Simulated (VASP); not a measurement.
# YIn5Rh (P4/mmm) in VASP: a series of runs, part 2 of 2

VASP 6.6.1. The steps go on from the part before.

**3. Single point, PBEsol**

This run uses another cell than the first one, of 23.33 Å³/atom.

The input, INCAR:

```
SYSTEM = YIn5Rh
PREC = Accurate
ENCUT = 520
EDIFF = 1E-6
ISMEAR = -1
SIGMA = 0.1
LREAL = .FALSE.
LASPH = .TRUE.
NELM = 60
ALGO = Normal
ISIF = 2
LWAVE = .FALSE.
LCHARG = .FALSE.
GGA = PS
NBANDS = 54
```

The input, KPOINTS:

```
regular mesh
0
G
  6 6 4
  0 0 0
```

The input, POSCAR:

```
YIn5Rh
1.0
    4.6685349349      0.0000000000      0.0000000000
    0.0000000000      4.6685349349      0.0000000000
    0.0000000000      0.0000000000      7.4922223637
Y In Rh
1 5 1
Direct
    0.0000000000      0.0000000000      0.0000000000
    0.0000000000      0.5000000000      0.3014300000
    0.0000000000      0.5000000000      0.6985700000
    0.5000000000      0.0000000000      0.3014300000
    0.5000000000      0.0000000000      0.6985700000
    0.5000000000      0.5000000000      0.0000000000
    0.0000000000      0.0000000000      0.5000000000
```

Potentials or basis: VASP PAW PBE potentials, release 64 (Y_sv, In_d, Rh_pv).

Launch:

```bash
$ cat potpaw_PBE.64/Y_sv/POTCAR potpaw_PBE.64/In_d/POTCAR potpaw_PBE.64/Rh_pv/POTCAR > POTCAR
$ mpirun -np 1 vasp_std > vasp.out
```

OUTCAR:

```text
SYSTEM = YIn5Rh
   PREC = Accurate
   ENCUT = 520
   EDIFF = 1E-6
   ISMEAR = -1
   LREAL = .FALSE.
   LASPH = .TRUE.
   NELM = 60
   ISIF = 2
   GGA = PS

 ion  position               nearest neighbor table
   1  0.000  0.000  0.000-   2 3.25   3 3.25   4 3.25   5 3.25   2 3.25   3 3.25   4 3.25   5 3.25
                             6 3.30   6 3.30   6 3.30   6 3.30   7 3.75   7 3.75
   2  0.000  0.500  0.301-   7 2.77   7 2.77   3 2.98   1 3.25   1 3.25   6 3.25   6 3.25   4 3.30
                             4 3.30   4 3.30   4 3.30
   3  0.000  0.500  0.699-   7 2.77   7 2.77   2 2.98   1 3.25   1 3.25   6 3.25   6 3.25   5 3.30
                             5 3.30   5 3.30   5 3.30
   4  0.500  0.000  0.301-   7 2.77   7 2.77   5 2.98   1 3.25   6 3.25   1 3.25   6 3.25   2 3.30
                             2 3.30   2 3.30   2 3.30
   5  0.500  0.000  0.699-   7 2.77   7 2.77   4 2.98   1 3.25   6 3.25   1 3.25   6 3.25   3 3.30
                             3 3.30   3 3.30   3 3.30
   6  0.500  0.500  0.000-   2 3.25   3 3.25   4 3.25   5 3.25   4 3.25   5 3.25   2 3.25   3 3.25
                             1 3.30   1 3.30   1 3.30   1 3.30
   7  0.000  0.000  0.500-   2 2.77   3 2.77   4 2.77   5 2.77   2 2.77   3 2.77   4 2.77   5 2.77
                             1 3.75   1 3.75

  LATTYP: Found a simple tetragonal cell.
 ALAT       =     4.6685349349
 C/A-ratio  =     1.6048337365

  Lattice vectors:

 A1 = (   4.6685349349,   0.0000000000,   0.0000000000)
 A2 = (   0.0000000000,   4.6685349349,   0.0000000000)
 A3 = (   0.0000000000,   0.0000000000,   7.4922223637)

Analysis of symmetry for initial positions (statically):
=====================================================================
 Subroutine PRICEL returns:
 Original cell was already a primitive cell.

 Routine SETGRP: Setting up the symmetry group for a
 simple tetragonal supercell.

 Subroutine GETGRP returns: Found 16 space group operations
 (whereof 16 operations were pure point group operations)
[... 148 lines left out ...]
  Fermi-wavevector in a.u.,A,eV,Ry     =   1.347198  2.545835 24.693780  1.814942
  Thomas-Fermi vector in A             =   2.474968
   LORBIT       =      0    0 simple, 1 ext, 2 COOP (PROOUT), +10 PAW based schemes
   GGA     = PS    functional components
   LHFCALC =     F    Hartree Fock is set to
   AEXX    =    0.0000 exact exchange contribution
   IVDW    =     0    specifies the selected vdW correction
   LEPSILON=     F    determine dielectric tensor
   LRPA    =     F    only Hartree local field effects (RPA)
 non-spin polarized calculation
  energy-cutoff  :      520.00
  volume of cell :      163.29
 maximum number of plane-waves:      4428
 NGX is ok and might be reduce to    36
   NGX = 17   NGY = 17   NGZ = 27

 number of electron      90.9999982 magnetization

 Free energy of the ion-electron system (eV)
  ---------------------------------------------------
  ext. energy  EPLUGINS =         0.00000000
  ---------------------------------------------------
  free energy    TOTEN  =       -33.12144247 eV

  energy without entropy =      -33.03298522  energy(sigma->0) =      -33.07721385

 E-fermi :   7.7037     XC(G=0): -10.9001

 val. band max:        7.7023369926   @ k =   0.1667   0.0000   0.2500
 cond. band min:       7.7401152705   @ k =   0.3333   0.0000   0.2500
 fundamental gap:      0.0377782778
 Fermi energy:         7.7036859153

 k-point     1 :       0.0000    0.0000    0.0000
  band No.  band energies     occupation
      1     -38.2911      2.00000
      2     -38.2911      2.00000
      3     -38.2520      2.00000
      4     -35.1410      2.00000
      5     -15.1961      2.00000
      6     -15.1911      2.00000
[... 1357 lines left out ...]
     53      10.9567      0.00000
     54      11.1219      0.00000

 [... further k-points ...]

------------------------ aborting loop because EDIFF is reached ----------------------------------------

  FORCE on cell =-STRESS in cart. coord.  units (eV):
  Direction    XX          YY          ZZ          XY          YZ          ZX
  --------------------------------------------------------------------------------------
  -------------------------------------------------------------------------------------
  Total       -3.4286532     -3.4286532     -3.5507889      0.0000000     -0.0000000      0.0000000
  in kB      -33.6404861    -33.6404861    -34.8388293      0.0000000     -0.0000000      0.0000000
  external PRESSURE =     -34.0399338 kB  Pullay stress =       0.0000000 kB

 VOLUME and BASIS-vectors are now :
 -----------------------------------------------------------------------------
  energy-cutoff  :      520.00
  volume of cell :      163.29
      direct lattice vectors                 reciprocal lattice vectors
     4.668534935  0.000000000  0.000000000     0.214199961  0.000000000  0.000000000
     0.000000000  4.668534935  0.000000000     0.000000000  0.214199961  0.000000000
     0.000000000  0.000000000  7.492222364     0.000000000  0.000000000  0.133471746

 POSITION                                       TOTAL-FORCE (eV/Angst)
 -----------------------------------------------------------------------------------
      0.00000      0.00000      0.00000         0.000000      0.000000      0.000000
      0.00000      2.33427      2.25838         0.000000      0.000000      0.031111
      0.00000      2.33427      5.23384         0.000000      0.000000     -0.031111
      2.33427      0.00000      2.25838        -0.000000      0.000000      0.031111
      2.33427      0.00000      5.23384         0.000000      0.000000     -0.031111
      2.33427      2.33427      0.00000         0.000000      0.000000      0.000000
      0.00000      0.00000      3.74611         0.000000      0.000000      0.000000
 -----------------------------------------------------------------------------------
    total drift:                                0.000000      0.000000      0.000000

  FREE ENERGIE OF THE ION-ELECTRON SYSTEM (eV)
  ---------------------------------------------------
  free  energy   TOTEN  =       -33.1214424710 eV

  energy  without entropy=      -33.0329852223  energy(sigma->0) =      -33.07721385
```

Run time: 1.7 min. Hardware: 1 thread of Intel Xeon 6975P-C (Granite Rapids), shared host; peak memory 0.41 GiB.

Results:

```yaml
Free_energy: -33.1214 eV
Pressure: -3.4 GPa
Largest_force: 0.031 eV/Å
Band_gap_on_the_k_mesh: zero (an odd number of electrons rules out a gap without spin polarisation)
```

Forces on the atoms (eV/Å):
```
Y    0.000  0.000  0.000
In   0.000  0.000  0.031
In   0.000  0.000 -0.031
In   0.000  0.000  0.031
In   0.000  0.000 -0.031
In   0.000  0.000  0.000
Rh   0.000  0.000  0.000
```

Levels at points of the mesh, in eV from the Fermi level:
```
           k point  band 42  band 43  band 44  band 45  band 46  band 47  band 48  band 49
(0.00, 0.00, 0.00)    -1.76    -1.76    -0.82     0.58     0.58     1.17     1.54     1.78
(0.50, 0.00, 0.00)    -1.95    -1.73    -0.96     0.53     0.80     1.09     1.63     1.82
(0.50, 0.50, 0.00)    -2.21    -2.21    -1.97    -1.83    -1.27    -1.27     0.27     1.92
(0.00, 0.00, 0.50)    -1.68    -1.68    -1.16    -0.02    -0.02     0.11     1.87     1.97
(0.50, 0.00, 0.50)    -1.63    -1.33    -1.10    -0.40     0.09     0.41     1.14     1.57
(0.50, 0.50, 0.50)    -1.97    -1.97    -1.81    -1.22    -0.79    -0.79     0.75     2.18
```

Caveat: the cell stands under tension; the PAW data sets were made with another functional, which shifts forces and pressure a little; spin-orbit coupling is left out, which moves the levels of the heavy elements.

**4. Single point, PBEsol**

This run uses another cell than the first one, of 23.79 Å³/atom.

The input, INCAR:

```
PREC     = Accurate       # precision mode
ENCUT    = 520            # plane-wave cutoff, eV
EDIFF    = 1E-6           # SCF threshold, eV
ISMEAR   = -1             # smearing method
SIGMA    = 0.1            # smearing width, eV
LREAL    = False          # projectors in reciprocal space
LASPH    = True           # aspherical terms in the spheres
NELM     = 80             # most SCF steps
ALGO     = Normal         # electronic algorithm
ISIF     = 2              # what is computed and relaxed
LWAVE    = False          # write WAVECAR
LCHARG   = True           # write CHGCAR
GGA      = PS             # functional
LELF     = True           # ELF
LVHAR    = True         
NBANDS   = 54             # bands
```

The input, KPOINTS:

```
regular mesh
0
Gamma
  6 6 4
```

POSCAR: that of step 3 with these lines changed.

```diff
@@ -2,5 +2,5 @@
 1.0
-    4.6685349349      0.0000000000      0.0000000000
-    0.0000000000      4.6685349349      0.0000000000
-    0.0000000000      0.0000000000      7.4922223637
+    4.6988509462      0.0000000000      0.0000000000
+    0.0000000000      4.6988509462      0.0000000000
+    0.0000000000      0.0000000000      7.5408745215
 Y In Rh
```

Launch:

```bash
$ cat potpaw_PBE.64/Y_sv/POTCAR potpaw_PBE.64/In_d/POTCAR potpaw_PBE.64/Rh_pv/POTCAR > POTCAR
$ mpirun -np 1 vasp_std > vasp.out
```

Wall time 1.9 min (1 thread of Intel Xeon 6975P-C (Granite Rapids), shared host); peak memory 0.41 GiB.

It converged, with:

```yaml
Free_energy: -33.0429 eV
Pressure: -4.6 GPa
Largest_force: 0.079 eV/Å
Band_gap_on_the_k_mesh: zero (an odd number of electrons rules out a gap without spin polarisation)
```

Forces on the atoms (eV/Å):
```
Y    0.000  0.000  0.000
In   0.000  0.000  0.079
In   0.000  0.000 -0.079
In   0.000  0.000  0.079
In   0.000  0.000 -0.079
In   0.000  0.000  0.000
Rh   0.000  0.000  0.000
```

Stress tensor (GPa, compression positive):
```
-4.53  0.00  0.00
 0.00 -4.53  0.00
 0.00  0.00 -4.74
```

Levels at points of the mesh, in eV from the Fermi level:
| k point | band 41 | band 42 | band 43 | band 44 | band 45 | band 46 | band 47 | band 48 | band 49 | band 50 |
| --- | --- | --- | --- | --- | --- | --- | --- | --- | --- | --- |
| (0.00, 0.00, 0.00) | -1.76 | -1.71 | -1.71 | -0.88 | 0.58 | 0.58 | 1.12 | 1.53 | 1.72 | 1.85 |
| (0.50, 0.00, 0.00) | -2.34 | -1.90 | -1.69 | -0.92 | 0.53 | 0.78 | 1.08 | 1.59 | 1.81 | 2.19 |
| (0.50, 0.50, 0.00) | -2.17 | -2.17 | -2.15 | -1.93 | -1.78 | -1.24 | -1.24 | 0.28 | 1.86 | 2.46 |
| (0.00, 0.00, 0.50) | -1.85 | -1.63 | -1.63 | -1.13 | -0.01 | -0.01 | 0.06 | 1.85 | 1.93 | 2.56 |
| (0.50, 0.00, 0.50) | -1.92 | -1.58 | -1.29 | -1.06 | -0.38 | 0.05 | 0.40 | 1.14 | 1.52 | 2.10 |
| (0.50, 0.50, 0.50) | -2.15 | -1.93 | -1.93 | -1.76 | -1.18 | -0.76 | -0.76 | 0.76 | 2.13 | 2.28 |

Caveat: the cell stands under tension; the PAW data sets were made with another functional, which shifts forces and pressure a little; spin-orbit coupling is left out, which moves the levels of the heavy elements.

**5. The runs side by side**

```tsv
cell	gap on the mesh (eV)	pressure (GPa)	largest force (eV/Å)
a = 4.638, b = 4.638, c = 7.443 Å, 7 atoms	none	-2.0	0.02
a = 4.669, b = 4.669, c = 7.492 Å, 7 atoms	none	-3.4	0.03
a = 4.699, b = 4.699, c = 7.541 Å, 7 atoms	none	-4.6	0.08
```

Alike in all rows: task single point; level PBEsol; potentials or basis VASP PAW PBE potentials, release 64 (Y_sv, In_d, Rh_pv); no spin polarisation; k mesh 6 × 6 × 4; cutoff (eV) 520; smearing fermi-dirac 0.1 eV.

Caveats: the PAW data sets were made with another functional, which shifts forces and pressure a little; spin-orbit coupling is left out, which moves the levels of the heavy elements; the cell stands under tension (at least some runs).

Absolute energies hang on the potentials; compare differences alone.
